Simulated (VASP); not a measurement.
# Fe3Ge (Pm-3m) in VASP: single point with PBEsol

Aim: the single point of Fe3Ge with PBEsol.

Everything below comes from runs of VASP 6.6.1. Logs are shortened: lines on timing, memory, paths and dates and some standing lists are left out, and cuts for length are marked.

## 1. The cell of the first run

Symmetry: Pm-3m, No. 221, cubic system. The conventional cell has a = 3.734 Å, b = 3.734 Å, c = 3.734 Å, α = 90.00°, β = 90.00°, γ = 90.00°. Fe (site symmetry 4/mmm) has 8 Fe at 2.64 Å and 4 Ge at 2.64 Å within 3.5 Å. Ge (site symmetry m-3m) has 12 Fe at 2.64 Å within 3.5 Å.

## 2. Single point, PBEsol, collinear spin, ferromagnetic start

INCAR

```
PREC = Accurate ; ENCUT = 520
EDIFF = 1E-6 ; ISMEAR = -1
SIGMA = 0.1 ; LREAL = False
LASPH = True ; NELM = 150
ALGO = Normal ; ISIF = 2
LWAVE = False ; LCHARG = True
ISPIN = 2 ; MAGMOM = 2.2 2.2 2.2 0
LORBIT = 11 ; LMAXMIX = 4
GGA = PS ; LELF = True
LVHAR = True ; NBANDS = 31
```

KPOINTS

```
regular mesh
0
Gamma
  12 12 12
```

POSCAR

```
Fe3Ge
1.0
    3.7337105300      0.0000000000      0.0000000000
    0.0000000000      3.7337105300      0.0000000000
    0.0000000000      0.0000000000      3.7337105300
Fe Ge
3 1
Direct
    0.0000000000      0.5000000000      0.5000000000
    0.5000000000      0.5000000000      0.0000000000
    0.5000000000      0.0000000000      0.5000000000
    0.0000000000      0.0000000000      0.0000000000
```

Potentials or basis: VASP PAW PBE potentials, release 64 (Fe, Ge_d).

Started as:

```
cat potpaw_PBE.64/Fe/POTCAR potpaw_PBE.64/Ge_d/POTCAR > POTCAR
mpirun -np 1 vasp_std > vasp.out
```

OUTCAR:

```text
PREC = Accurate
   ENCUT = 520
   EDIFF = 1E-6
   ISMEAR = -1
   LREAL = False
   LASPH = True
   NELM = 150
   ISIF = 2
   ISPIN = 2
   LORBIT = 11
   GGA = PS

 ion  position               nearest neighbor table
   1  0.000  0.500  0.500-   2 2.64   3 2.64   4 2.64   2 2.64   4 2.64   3 2.64   4 2.64   4 2.64
                             2 2.64   3 2.64   2 2.64   3 2.64
   2  0.500  0.500  0.000-   1 2.64   3 2.64   4 2.64   1 2.64   3 2.64   3 2.64   4 2.64   3 2.64
                             1 2.64   4 2.64   1 2.64   4 2.64
   3  0.500  0.000  0.500-   1 2.64   2 2.64   4 2.64   2 2.64   4 2.64   1 2.64   2 2.64   2 2.64
                             1 2.64   4 2.64   4 2.64   1 2.64
   4  0.000  0.000  0.000-   1 2.64   2 2.64   3 2.64   1 2.64   3 2.64   1 2.64   2 2.64   1 2.64
                             2 2.64   3 2.64   3 2.64   2 2.64

  LATTYP: Found a simple cubic cell.
 ALAT       =     3.7337105300

  Lattice vectors:

 A1 = (   3.7337105300,   0.0000000000,   0.0000000000)
 A2 = (   0.0000000000,   3.7337105300,   0.0000000000)
 A3 = (   0.0000000000,   0.0000000000,   3.7337105300)

Analysis of symmetry for initial positions (statically):
=====================================================================
 Subroutine PRICEL returns:
 Original cell was already a primitive cell.

 Routine SETGRP: Setting up the symmetry group for a
 simple cubic supercell.

 Subroutine GETGRP returns: Found 48 space group operations
 (whereof 48 operations were pure point group operations)
 out of a pool of 48 trial point group operations.

The static configuration has the point symmetry O_h .

Analysis of symmetry for dynamics (positions and initial velocities):
=====================================================================
 Subroutine PRICEL returns:
 Original cell was already a primitive cell.

 Routine SETGRP: Setting up the symmetry group for a
 simple cubic supercell.

 Subroutine GETGRP returns: Found 48 space group operations
 (whereof 48 operations were pure point group operations)
 out of a pool of 48 trial point group operations.

The dynamic configuration has the point symmetry O_h .

Analysis of structural, dynamic, and magnetic symmetry:
=====================================================================
 Subroutine PRICEL returns:
 Original cell was already a primitive cell.

 Routine SETGRP: Setting up the symmetry group for a
 simple cubic supercell.

 Subroutine GETGRP returns: Found 48 space group operations
 (whereof 48 operations were pure point group operations)
 out of a pool of 48 trial point group operations.

The overall configuration has the point symmetry O_h .

 Subroutine INISYM returns: Found 48 space group operations
 (whereof 48 operations are pure point group operations),
 and found     1 'primitive' translations

----------------------------------------------------------------------------------------

                                     Primitive cell

  volume of cell :      52.0501

  direct lattice vectors                    reciprocal lattice vectors
     3.733710530  0.000000000  0.000000000     0.267830083  0.000000000  0.000000000
     0.000000000  3.733710530  0.000000000     0.000000000  0.267830083  0.000000000
     0.000000000  0.000000000  3.733710530     0.000000000  0.000000000  0.267830083

  length of vectors
     3.733710530  3.733710530  3.733710530     0.267830083  0.267830083  0.267830083

  position of ions in fractional coordinates (direct lattice)
     0.000000000  0.500000000  0.500000000
     0.500000000  0.500000000  0.000000000
     0.500000000  0.000000000  0.500000000
     0.000000000  0.000000000  0.000000000

  ion indices of the primitive-cell ions
   primitive index   ion index
                 1           1
                 2           2
                 3           3
                 4           4

----------------------------------------------------------------------------------------

 KPOINTS: regular mesh

Automatic generation of k-mesh.
 Grid dimensions read from file:
 generate k-points for:   12   12   12

 Generating k-lattice:

  Cartesian coordinates                     Fractional coordinates (reciprocal lattice)
     0.022319174  0.000000000  0.000000000     0.083333333  0.000000000  0.000000000
     0.000000000  0.022319174  0.000000000     0.000000000  0.083333333  0.000000000
     0.000000000  0.000000000  0.022319174     0.000000000  0.000000000  0.083333333

  Length of vectors
     0.022319174  0.022319174  0.022319174

  Shift w.r.t. Gamma in fractional coordinates (k-lattice)
     0.000000000  0.000000000  0.000000000

 Subroutine IBZKPT returns following result:
 ===========================================

 Found     84 irreducible k-points:

 Following reciprocal coordinates:
            Coordinates               Weight
  0.000000  0.000000  0.000000      1.000000
  0.083333  0.000000  0.000000      6.000000
  0.166667  0.000000  0.000000      6.000000
  0.250000  0.000000  0.000000      6.000000
  0.333333  0.000000  0.000000      6.000000
  0.416667  0.000000  0.000000      6.000000
[... 16 lines left out ...]
  0.333333  0.333333  0.000000     12.000000
  0.416667  0.333333  0.000000     24.000000
 [... further k-points ...]
   k-points           NKPTS =     84   k-points in BZ     NKDIM =     84   number of bands    NBANDS=     31
   number of dos      NEDOS =    301   number of ions     NIONS =      4
   total plane-waves  NPLWV =  21952
   dimension x,y,z NGX =    28 NGY =   28 NGZ =   28
   dimension x,y,z NGXF=    56 NGYF=   56 NGZF=   56
   ions per type =               3   1
   NGX,Y,Z   is equivalent  to a cutoff of  12.47, 12.47, 12.47 a.u.
   NGXF,Y,Z  is equivalent  to a cutoff of  24.93, 24.93, 24.93 a.u.
 SYSTEM =  unknown system
   PREC   = accura    normal or accurate (medium, high low for compatibility)
   ISTART =      0    job   : 0-new  1-cont  2-samecut
   ICHARG =      2    charge: 1-file 2-atom 10-const
   ISPIN  =      2    spin polarized calculation?
   LNONCOLLINEAR =      F non collinear calculations
   LSORBIT =      F    spin-orbit coupling
   LASPH  =      T    aspherical Exc in radial PAW
   ENCUT  =  520.0 eV  38.22 Ry    6.18 a.u.   6.94  6.94  6.94*2*pi/ulx,y,z
   NELM   =    150;   NELMIN=  2; NELMDL= -5     # of ELM steps
   EDIFF  = 0.1E-05   stopping-criterion for ELM
   LREAL  =      F    real-space projection
   EDIFFG = 0.1E-04   stopping-criterion for IOM
   NSW    =      0    number of steps for IOM
   IBRION =     -1    ionic relax: 0-MD 1-quasi-New 2-CG
   NFREE  =      0    steps in history (QN), initial steepest desc. (CG)
   ISIF   =      2    stress and relaxation
   ISYM   =      2    0-nonsym 1-usesym 2-fastsym
   POTIM  = 0.5000    time-step for ionic-motion
   TEBEG  =    0.0;   TEEND  =   0.0 temperature during run
   PSTRESS=    0.0 pullay stress
   NELECT =      38.0000    total number of electrons
   NUPDOWN=      -1.0000    fix difference up-down
   EMIN   =  10.00;   EMAX   =-10.00  energy-range for DOS
   EFERMI =   0.00;   METHOD = LEGACY
   ISMEAR =    -1;   SIGMA  =   0.10  broadening in eV -4-tet -1-fermi 0-gaus
   EFERMI_NEDOS =   21; number of points for ismear=-14 and -15
   IALGO  =     38    algorithm
   IMIX   =      4    mixing-type and parameters
     AMIX     =   0.40;   BMIX     =  1.00
     AMIX_MAG =   1.60;   BMIX_MAG =  1.00
  volume/ion in A,a.u.               =      13.01        87.81
  Fermi-wavevector in a.u.,A,eV,Ry     =   1.474106  2.785656 29.565304  2.172989
  Thomas-Fermi vector in A             =   2.588918
   LORBIT       =     11    0 simple, 1 ext, 2 COOP (PROOUT), +10 PAW based schemes
   GGA     = PS    functional components
   LHFCALC =     F    Hartree Fock is set to
   AEXX    =    0.0000 exact exchange contribution
   IVDW    =     0    specifies the selected vdW correction
   LEPSILON=     F    determine dielectric tensor
   LRPA    =     F    only Hartree local field effects (RPA)
 spin polarized calculation
  energy-cutoff  :      520.00
  volume of cell :       52.05
 maximum number of plane-waves:      1420
 NGX is ok and might be reduce to    28
   NGX = 13   NGY = 13   NGZ = 13

 number of electron      38.0000020 magnetization       6.8746401

 Free energy of the ion-electron system (eV)
  ---------------------------------------------------
  ext. energy  EPLUGINS =         0.00000000
  ---------------------------------------------------
  free energy    TOTEN  =       -31.90390229 eV

  energy without entropy =      -31.79078561  energy(sigma->0) =      -31.84734395

 E-fermi :   6.5449     XC(G=0): -12.7525

 val. band max:        6.5445253678   @ k =   0.4167   0.4167   0.0833
 cond. band min:       6.5451262291   @ k =   0.4167   0.2500   0.2500
 fundamental gap:      0.0006008612
 Fermi energy:         6.5449495851

 spin component 1

 k-point     1 :       0.0000    0.0000    0.0000
  band No.  band energies     occupation
      1     -18.0857      1.00000
      2     -18.0857      1.00000
      3     -18.0817      1.00000
      4     -18.0817      1.00000
      5     -18.0817      1.00000
      6      -5.1822      1.00000
[... 805 lines left out ...]
     30      15.9586      0.00000
     31      18.1011      0.00000

 [... further k-points ...]

 spin component 2

 k-point     1 :       0.0000    0.0000    0.0000
  band No.  band energies     occupation
      1     -18.1099      1.00000
      2     -18.1099      1.00000
      3     -18.1041      1.00000
      4     -18.1041      1.00000
      5     -18.1041      1.00000
      6      -5.1361      1.00000
[... 805 lines left out ...]
     30      16.4594      0.00000
     31      18.6178      0.00000

 [... further k-points ...]

------------------------ aborting loop because EDIFF is reached ----------------------------------------

  FORCE on cell =-STRESS in cart. coord.  units (eV):
  Direction    XX          YY          ZZ          XY          YZ          ZX
  --------------------------------------------------------------------------------------
  -------------------------------------------------------------------------------------
  Total       -5.7030597     -5.7030597     -5.7030597     -0.0000000     -0.0000000     -0.0000000
  in kB     -175.5482750   -175.5482750   -175.5482750     -0.0000000     -0.0000000     -0.0000000
  external PRESSURE =    -175.5482750 kB  Pullay stress =       0.0000000 kB

 VOLUME and BASIS-vectors are now :
 -----------------------------------------------------------------------------
  energy-cutoff  :      520.00
  volume of cell :       52.05
      direct lattice vectors                 reciprocal lattice vectors
     3.733710530  0.000000000  0.000000000     0.267830083  0.000000000  0.000000000
     0.000000000  3.733710530  0.000000000     0.000000000  0.267830083  0.000000000
     0.000000000  0.000000000  3.733710530     0.000000000  0.000000000  0.267830083

 POSITION                                       TOTAL-FORCE (eV/Angst)
 -----------------------------------------------------------------------------------
      0.00000      1.86686      1.86686         0.000000      0.000000      0.000000
      1.86686      1.86686      0.00000         0.000000      0.000000      0.000000
      1.86686      0.00000      1.86686         0.000000      0.000000      0.000000
      0.00000      0.00000      0.00000         0.000000      0.000000      0.000000
 -----------------------------------------------------------------------------------
    total drift:                               -0.000000      0.000000      0.000000

  FREE ENERGIE OF THE ION-ELECTRON SYSTEM (eV)
  ---------------------------------------------------
  free  energy   TOTEN  =       -31.9039022914 eV

  energy  without entropy=      -31.7907856144  energy(sigma->0) =      -31.84734395

 total charge

# of ion       s       p       d       tot
------------------------------------------
    1        0.410   0.454   6.230   7.094
    2        0.410   0.454   6.230   7.094
    3        0.410   0.454   6.230   7.094
    4        1.084   1.227  10.081  12.392
--------------------------------------------------
tot          2.313   2.591  28.770  33.674

 magnetization (x)

# of ion       s       p       d       tot
------------------------------------------
    1       -0.000  -0.011   2.350   2.339
    2       -0.000  -0.011   2.350   2.339
    3       -0.000  -0.011   2.350   2.339
    4        0.002  -0.142   0.004  -0.135
--------------------------------------------------
tot          0.001  -0.176   7.056   6.881
```

It took 98 s on 1 thread of Intel Xeon 6975P-C (Granite Rapids), shared host; peak memory 0.31 GiB.

What came out:

```
Free energy                                           : -31.9039 eV
Pressure                                              : -17.6 GPa
Net moment                                            : 6.87 μB per cell
Site moments                                          : Fe +2.34; Ge -0.14 μB
Valence electrons inside the program's atomic spheres : Fe 7.09; Ge 12.39
```

Caveat: the cell stands under tension; the PAW data sets were made with another functional, which shifts forces and pressure a little.
